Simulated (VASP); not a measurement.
# Sc3CoC4 (Immm) in VASP: single point with PBE

Aim: the single point of Sc3CoC4 with PBE.

Program: VASP 6.6.1. These are calculated values, not measurements. Logs are shortened: lines on timing, memory, paths and dates and some standing lists are left out, and cuts for length are marked.

### Step 1. The cell of the first run

It takes space group Immm (No. 71, orthorhombic). Conventional cell: a = 3.406 Å, b = 4.306 Å, c = 11.863 Å, α = 90.00°, β = 90.00°, γ = 90.00°. Sc (site symmetry mmm) has 8 C at 2.36 Å and 4 Co at 2.75 Å and 4 Sc at 3.10 Å within 3.2 Å. Within 3.2 Å of Sc (site symmetry mm2) lie 6 C at 2.35 Å and 2 Co at 2.81 Å and 6 Sc at 3.10 to 3.11 Å. Within 2.9 Å of Co (site symmetry mmm) lie 4 C at 2.05 Å and 8 Sc at 2.75 to 2.81 Å. Within 1.9 Å of C (site symmetry m) lie 1 C at 1.45 Å.

### Step 2. Single point, PBE

The input, INCAR:

```
SYSTEM = Sc3CoC4
PREC     = Accurate       ! precision mode
ENCUT    = 520            ! plane-wave cutoff, eV
EDIFF    = 1E-6           ! SCF threshold, eV
ISMEAR   = 0              ! smearing method
SIGMA    = 0.1            ! smearing width, eV
LREAL    = .FALSE.        ! projectors in reciprocal space
LASPH    = .TRUE.         ! aspherical terms in the spheres
NELM     = 100            ! most SCF steps
ALGO     = Fast           ! electronic algorithm
ISIF     = 2              ! what is computed and relaxed
LWAVE    = .FALSE.        ! write WAVECAR
LCHARG   = .FALSE.        ! write CHGCAR
GGA      = PE             ! functional
NBANDS   = 39             ! bands
```

The input, KPOINTS:

```
regular mesh
0
G
  8 8 8
  0 0 0
```

The input, POSCAR:

```
Sc3CoC4
1.0
   -1.7031263043      2.1530787769      5.9313570160
    1.7031263043     -2.1530787769      5.9313570160
    1.7031263043      2.1530787769     -5.9313570160
Sc Co C
3 1 4
Direct
    0.5000000000      0.0000000000      0.5000000000
    0.8117645050      0.8117645050      0.0000000000
    0.1882354950      0.1882354950      0.0000000000
    0.0000000000      0.5000000000      0.5000000000
    0.4552541596      0.6233552069      0.8318989527
    0.7914562542      0.6233552069      0.1681010473
    0.5447458404      0.3766447931      0.1681010473
    0.2085437458      0.3766447931      0.8318989527
```

Potentials or basis: VASP PAW PBE potentials, release 64 (Sc_sv, Co, C).

Launch:

```bash
$ cat potpaw_PBE.64/Sc_sv/POTCAR potpaw_PBE.64/Co/POTCAR potpaw_PBE.64/C/POTCAR > POTCAR
$ mpirun -np 1 vasp_std > vasp.out
```

OUTCAR:

```text
SYSTEM = Sc3CoC4
   PREC = Accurate
   ENCUT = 520
   EDIFF = 1E-6
   ISMEAR = 0
   LREAL = .FALSE.
   LASPH = .TRUE.
   NELM = 100
   ISIF = 2
   GGA = PE

 ion  position               nearest neighbor table
   1  0.500  0.000  0.500-   6 2.36   5 2.36   7 2.36   6 2.36   8 2.36   5 2.36   7 2.36   8 2.36
                             4 2.75   4 2.75   4 2.75   4 2.75   2 3.10   3 3.10   2 3.10   3 3.10
   2  0.812  0.812  0.000-   5 2.35   6 2.35   8 2.35   7 2.35   8 2.35   7 2.35   4 2.81   4 2.81
                             1 3.10   1 3.10   3 3.11   3 3.11   3 3.11   3 3.11
   3  0.188  0.188  0.000-   7 2.35   8 2.35   5 2.35   6 2.35   5 2.35   6 2.35   4 2.81   4 2.81
                             1 3.10   1 3.10   2 3.11   2 3.11   2 3.11   2 3.11
   4  0.000  0.500  0.500-   5 2.05   7 2.05   6 2.05   8 2.05   1 2.75   1 2.75   1 2.75   1 2.75
                             3 2.81   2 2.81   3 2.81   2 2.81
   5  0.455  0.623  0.832-   6 1.45   4 2.05   2 2.35   3 2.35   3 2.35   1 2.36   1 2.36
   6  0.791  0.623  0.168-   5 1.45   4 2.05   2 2.35   3 2.35   3 2.35   1 2.36   1 2.36
   7  0.545  0.377  0.168-   8 1.45   4 2.05   3 2.35   2 2.35   2 2.35   1 2.36   1 2.36
   8  0.209  0.377  0.832-   7 1.45   4 2.05   3 2.35   2 2.35   2 2.35   1 2.36   1 2.36

  LATTYP: Found a body centered orthorhombic cell.
 ALAT       =     3.4062526086
 B/A-ratio  =     1.2641920752
 C/A-ratio  =     3.4826289753

  Lattice vectors:

 A1 = (  -1.7031263043,   2.1530787769,   5.9313570160)
 A2 = (   1.7031263043,  -2.1530787769,   5.9313570160)
 A3 = (   1.7031263043,   2.1530787769,  -5.9313570160)

Analysis of symmetry for initial positions (statically):
=====================================================================
 Subroutine PRICEL returns:
 Original cell was already a primitive cell.

 Routine SETGRP: Setting up the symmetry group for a
 body centered orthorhombic supercell.

 Subroutine GETGRP returns: Found  8 space group operations
 (whereof  8 operations were pure point group operations)
 out of a pool of  8 trial point group operations.

The static configuration has the point symmetry D_2h.

Analysis of symmetry for dynamics (positions and initial velocities):
=====================================================================
 Subroutine PRICEL returns:
 Original cell was already a primitive cell.

 Routine SETGRP: Setting up the symmetry group for a
 body centered orthorhombic supercell.

 Subroutine GETGRP returns: Found  8 space group operations
 (whereof  8 operations were pure point group operations)
 out of a pool of  8 trial point group operations.

The dynamic configuration has the point symmetry D_2h.

 Subroutine INISYM returns: Found  8 space group operations
 (whereof  8 operations are pure point group operations),
 and found     1 'primitive' translations

----------------------------------------------------------------------------------------

                                     Primitive cell

  volume of cell :      87.0003

  direct lattice vectors                    reciprocal lattice vectors
    -1.703126304  2.153078777  5.931357016     0.000000000  0.232225595  0.084297741
     1.703126304 -2.153078777  5.931357016     0.293577757  0.000000000  0.084297741
     1.703126304  2.153078777 -5.931357016     0.293577757  0.232225595  0.000000000

  length of vectors
     6.535853692  6.535853692  6.535853692     0.247052294  0.305440679  0.374321555

  position of ions in fractional coordinates (direct lattice)
     0.500000000  0.000000000  0.500000000
     0.811764505  0.811764505  0.000000000
     0.188235495  0.188235495  0.000000000
     0.000000000  0.500000000  0.500000000
     0.455254160  0.623355207  0.831898953
     0.791456254  0.623355207  0.168101047
     0.544745840  0.376644793  0.168101047
     0.208543746  0.376644793  0.831898953

  ion indices of the primitive-cell ions
   primitive index   ion index
                 1           1
                 2           2
                 3           3
                 4           4
                 5           5
                 6           6
                 7           7
                 8           8

----------------------------------------------------------------------------------------

 KPOINTS: regular mesh

Automatic generation of k-mesh.
 Grid dimensions read from file:
 generate k-points for:    8    8    8

 Generating k-lattice:

  Cartesian coordinates                     Fractional coordinates (reciprocal lattice)
     0.000000000  0.029028199  0.010537218     0.125000000  0.000000000 -0.000000000
     0.036697220  0.000000000  0.010537218     0.000000000  0.125000000  0.000000000
     0.036697220  0.029028199  0.000000000    -0.000000000  0.000000000  0.125000000

  Length of vectors
     0.030881537  0.038180085  0.046790194

  Shift w.r.t. Gamma in fractional coordinates (k-lattice)
     0.000000000  0.000000000  0.000000000

 Subroutine IBZKPT returns following result:
 ===========================================

 Found     95 irreducible k-points:

 Following reciprocal coordinates:
            Coordinates               Weight
  0.000000  0.000000  0.000000      1.000000
  0.125000  0.000000  0.000000      4.000000
  0.250000  0.000000  0.000000      4.000000
  0.375000  0.000000  0.000000      4.000000
  0.500000  0.000000  0.000000      2.000000
 -0.000000  0.125000  0.000000      4.000000
[... 16 lines left out ...]
  0.125000  0.375000  0.000000      8.000000
  0.250000  0.375000  0.000000      8.000000
 [... further k-points ...]
   k-points           NKPTS =     95   k-points in BZ     NKDIM =     95   number of bands    NBANDS=     39
   number of dos      NEDOS =    301   number of ions     NIONS =      8
   total plane-waves  NPLWV = 125000
   dimension x,y,z NGX =    50 NGY =   50 NGZ =   50
   dimension x,y,z NGXF=   100 NGYF=  100 NGZF=  100
   ions per type =               3   1   4
   NGX,Y,Z   is equivalent  to a cutoff of  12.72, 12.72, 12.72 a.u.
   NGXF,Y,Z  is equivalent  to a cutoff of  25.44, 25.44, 25.44 a.u.
 SYSTEM =  Sc3CoC4
   PREC   = accura    normal or accurate (medium, high low for compatibility)
   ISTART =      0    job   : 0-new  1-cont  2-samecut
   ICHARG =      2    charge: 1-file 2-atom 10-const
   ISPIN  =      1    spin polarized calculation?
   LNONCOLLINEAR =      F non collinear calculations
   LSORBIT =      F    spin-orbit coupling
   LASPH  =      T    aspherical Exc in radial PAW
   ENCUT  =  520.0 eV  38.22 Ry    6.18 a.u.  12.15 12.15 12.15*2*pi/ulx,y,z
   NELM   =    100;   NELMIN=  2; NELMDL= -5     # of ELM steps
   EDIFF  = 0.1E-05   stopping-criterion for ELM
   LREAL  =      F    real-space projection
   EDIFFG = 0.1E-04   stopping-criterion for IOM
   NSW    =      0    number of steps for IOM
   IBRION =     -1    ionic relax: 0-MD 1-quasi-New 2-CG
   NFREE  =      0    steps in history (QN), initial steepest desc. (CG)
   ISIF   =      2    stress and relaxation
   ISYM   =      2    0-nonsym 1-usesym 2-fastsym
   POTIM  = 0.5000    time-step for ionic-motion
   TEBEG  =    0.0;   TEEND  =   0.0 temperature during run
   PSTRESS=    0.0 pullay stress
   NELECT =      58.0000    total number of electrons
   NUPDOWN=      -1.0000    fix difference up-down
   EMIN   =  10.00;   EMAX   =-10.00  energy-range for DOS
   EFERMI =   0.00;   METHOD = LEGACY
   ISMEAR =     0;   SIGMA  =   0.10  broadening in eV -4-tet -1-fermi 0-gaus
   EFERMI_NEDOS =   21; number of points for ismear=-14 and -15
   IALGO  =     68    algorithm
   IMIX   =      4    mixing-type and parameters
     AMIX     =   0.40;   BMIX     =  1.00
     AMIX_MAG =   1.60;   BMIX_MAG =  1.00
  volume/ion in A,a.u.               =      10.88        73.39
  Fermi-wavevector in a.u.,A,eV,Ry     =   1.430136  2.702564 27.827830  2.045288
  Thomas-Fermi vector in A             =   2.550014
   LORBIT       =      0    0 simple, 1 ext, 2 COOP (PROOUT), +10 PAW based schemes
   GGA     = PE    functional components
   LHFCALC =     F    Hartree Fock is set to
   AEXX    =    0.0000 exact exchange contribution
   IVDW    =     0    specifies the selected vdW correction
   LEPSILON=     F    determine dielectric tensor
   LRPA    =     F    only Hartree local field effects (RPA)
 non-spin polarized calculation
 RMM-DIIS sequential band-by-band and
 Gauss-broadening in eV      SIGMA  =   0.10
  energy-cutoff  :      520.00
  volume of cell :       87.00
 maximum number of plane-waves:      2372
 NGX is ok and might be reduce to    50
   NGX = 25   NGY = 25   NGZ = 25

 number of electron      57.9999998 magnetization

 Free energy of the ion-electron system (eV)
  ---------------------------------------------------
  ext. energy  EPLUGINS =         0.00000000
  ---------------------------------------------------
  free energy    TOTEN  =       -66.26038698 eV

  energy without entropy =      -66.24323419  energy(sigma->0) =      -66.25181058

 E-fermi :   7.0229     XC(G=0): -12.0767

 val. band max:        7.0052282155   @ k =  -0.2500   0.5000   0.1250
 cond. band min:       7.0239228080   @ k =   0.3750   0.3750   0.1250
 fundamental gap:      0.0186945925
 Fermi energy:         7.0229337349

 k-point     1 :       0.0000    0.0000    0.0000
  band No.  band energies     occupation
      1     -41.6933      2.00000
      2     -41.6073      2.00000
      3     -41.5638      2.00000
      4     -20.5588      2.00000
      5     -20.5444      2.00000
      6     -20.3782      2.00000
[... 31 lines left out ...]
     38      11.3767      0.00000
     39      11.8549      0.00000

 k-point     2 :       0.1250    0.0000    0.0000
  band No.  band energies     occupation
      1     -41.6891      2.00000
      2     -41.6107      2.00000
      3     -41.5643      2.00000
      4     -20.6249      2.00000
      5     -20.4606      2.00000
      6     -20.4242      2.00000
[... 913 lines left out ...]
     38      11.5162      0.00000
     39      11.6330      0.00000

 k-point    24 :       0.2500    0.3750    0.0000
  band No.  band energies     occupation
      1     -41.6466      2.00000
      2     -41.6271      2.00000
      3     -41.5515      2.00000
      4     -20.5884      2.00000
      5     -20.5512      2.00000
      6     -20.5292      2.00000
[... 31 lines left out ...]
     38      11.2857      0.00000
     39      11.6798      0.00000

 [... further k-points ...]
[... 5 lines left out ...]
  --------------------------------------------------------------------------------------
  -------------------------------------------------------------------------------------
  Total        2.5205304      2.7991188      2.8279236      0.0000000      0.0000000      0.0000000
  in kB       46.4174938     51.5479126     52.0783738      0.0000000      0.0000000      0.0000000
  external PRESSURE =      50.0145934 kB  Pullay stress =       0.0000000 kB

 VOLUME and BASIS-vectors are now :
 -----------------------------------------------------------------------------
  energy-cutoff  :      520.00
  volume of cell :       87.00
      direct lattice vectors                 reciprocal lattice vectors
    -1.703126304  2.153078777  5.931357016     0.000000000  0.232225595  0.084297741
     1.703126304 -2.153078777  5.931357016     0.293577757  0.000000000  0.084297741
     1.703126304  2.153078777 -5.931357016     0.293577757  0.232225595  0.000000000

 POSITION                                       TOTAL-FORCE (eV/Angst)
 -----------------------------------------------------------------------------------
      0.00000      2.15308      0.00000         0.000000      0.000000     -0.000000
      0.00000      0.00000      9.62973        -0.000000      0.000000      0.000868
      0.00000      0.00000      2.23298         0.000000      0.000000     -0.000868
      1.70313      0.00000      0.00000         0.000000      0.000000     -0.000000
      1.70313      1.42921      1.46333        -0.000000     -0.047354      0.009448
      0.00000      0.72387      7.39468         0.000000      0.047354      0.009448
      0.00000      0.72387      4.46803         0.000000      0.047354     -0.009448
      1.70313      1.42921     -1.46333        -0.000000     -0.047354     -0.009448
 -----------------------------------------------------------------------------------
    total drift:                                0.000000      0.000000     -0.000000

  FREE ENERGIE OF THE ION-ELECTRON SYSTEM (eV)
  ---------------------------------------------------
  free  energy   TOTEN  =       -66.2603869782 eV

  energy  without entropy=      -66.2432341867  energy(sigma->0) =      -66.25181058
```

Wall time 17 min (1 thread of Intel Xeon Platinum 8488C (Sapphire Rapids), shared host); peak memory 0.54 GiB.

What came out:

```
Free energy            : -66.2604 eV
Pressure               : 5.0 GPa
Largest force          : 0.048 eV/Å
Band gap on the k mesh : zero (bands 29 and 30 overlap by 1.19 eV)
```

Forces on the atoms (eV/Å):
```
Sc   0.000  0.000  0.000
Sc   0.000  0.000  0.001
Sc   0.000  0.000 -0.001
Co   0.000  0.000  0.000
C    0.000 -0.047  0.009
C    0.000  0.047  0.009
C    0.000  0.047 -0.009
C    0.000 -0.047 -0.009
```

Caveat: the cell stands under pressure; the run has no spin polarisation. Spin polarisation is off, so any magnetic state and its effect on volume and gap are missing.
